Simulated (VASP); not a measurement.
# MgS: relaxation of the cell

MgS, Fm-3m (no. 225), 2 atoms in the cell. PBEsol; PAW potentials S, Mg (PBE set).

## Input

INCAR.step1:
```
ALGO = Normal
EDIFF = 1E-8
EDIFFG = -0.005
ENCUT = 470
GGA = PS
IBRION = 2
ISIF = 3
ISMEAR = 0
KPAR = 2
LASPH = T
LCHARG = F
LREAL = F
LWAVE = F
NELM = 120
NSW = 60
PREC = Accurate
SIGMA = 0.02
```

INCAR.step2, as INCAR.step1 but for:
```
- EDIFFG = -0.005
- IBRION = 2
+ EDIFFG = -0.001
+ IBRION = 1
```

KPOINTS:
```
k-points
0
Gamma
  10 10 10
```

POSCAR.step1:
```
MgS
1.0
    0.0000000000      2.6016500000      2.6016500000
    2.6016500000      0.0000000000      2.6016500000
    2.6016500000      2.6016500000      0.0000000000
S Mg
1 1
Direct
    0.5000000000      0.5000000000      0.5000000000
    0.0000000000      0.0000000000      0.0000000000
```

Commands (each step's output is kept before the next begins):
```
cat potpaw_PBE.64/S/POTCAR potpaw_PBE.64/Mg/POTCAR > POTCAR
cp INCAR.step1 INCAR
cp POSCAR.step1 POSCAR
mpirun -np 2 vasp_std > vasp.out
cp CONTCAR POSCAR
cp INCAR.step2 INCAR
mpirun -np 2 vasp_std > vasp.out
```

## Result

- Volume (A^3): 34.697
- Pressure left (GPa): 0.00
- Ionic steps: 4
- SCF steps in all: 45

Ionic steps (each pass sets up its plane waves anew for its first cell):

| Pass | Step | Energy (eV) | Volume (A^3/atom) | Pressure (GPa) | SCF steps |
|---|---|---|---|---|---|
| 1 | 1 | -9.07321 | 17.6095 | -1.14 | 14 |
| 1 | 2 | -9.07501 | 17.2912 | 0.26 | 9 |
| 1 | 3 | -9.07510 | 17.3483 | 0.00 | 8 |
| 2 | 4 | -9.07494 | 17.3483 | 0.00 | 14 |

The volume after each pass is 17.3483, 17.3483 A^3/atom.

VASP 6.6.1 took 42 s on 2 cores (Intel Xeon Platinum 8488C (Sapphire Rapids)), a shared host.
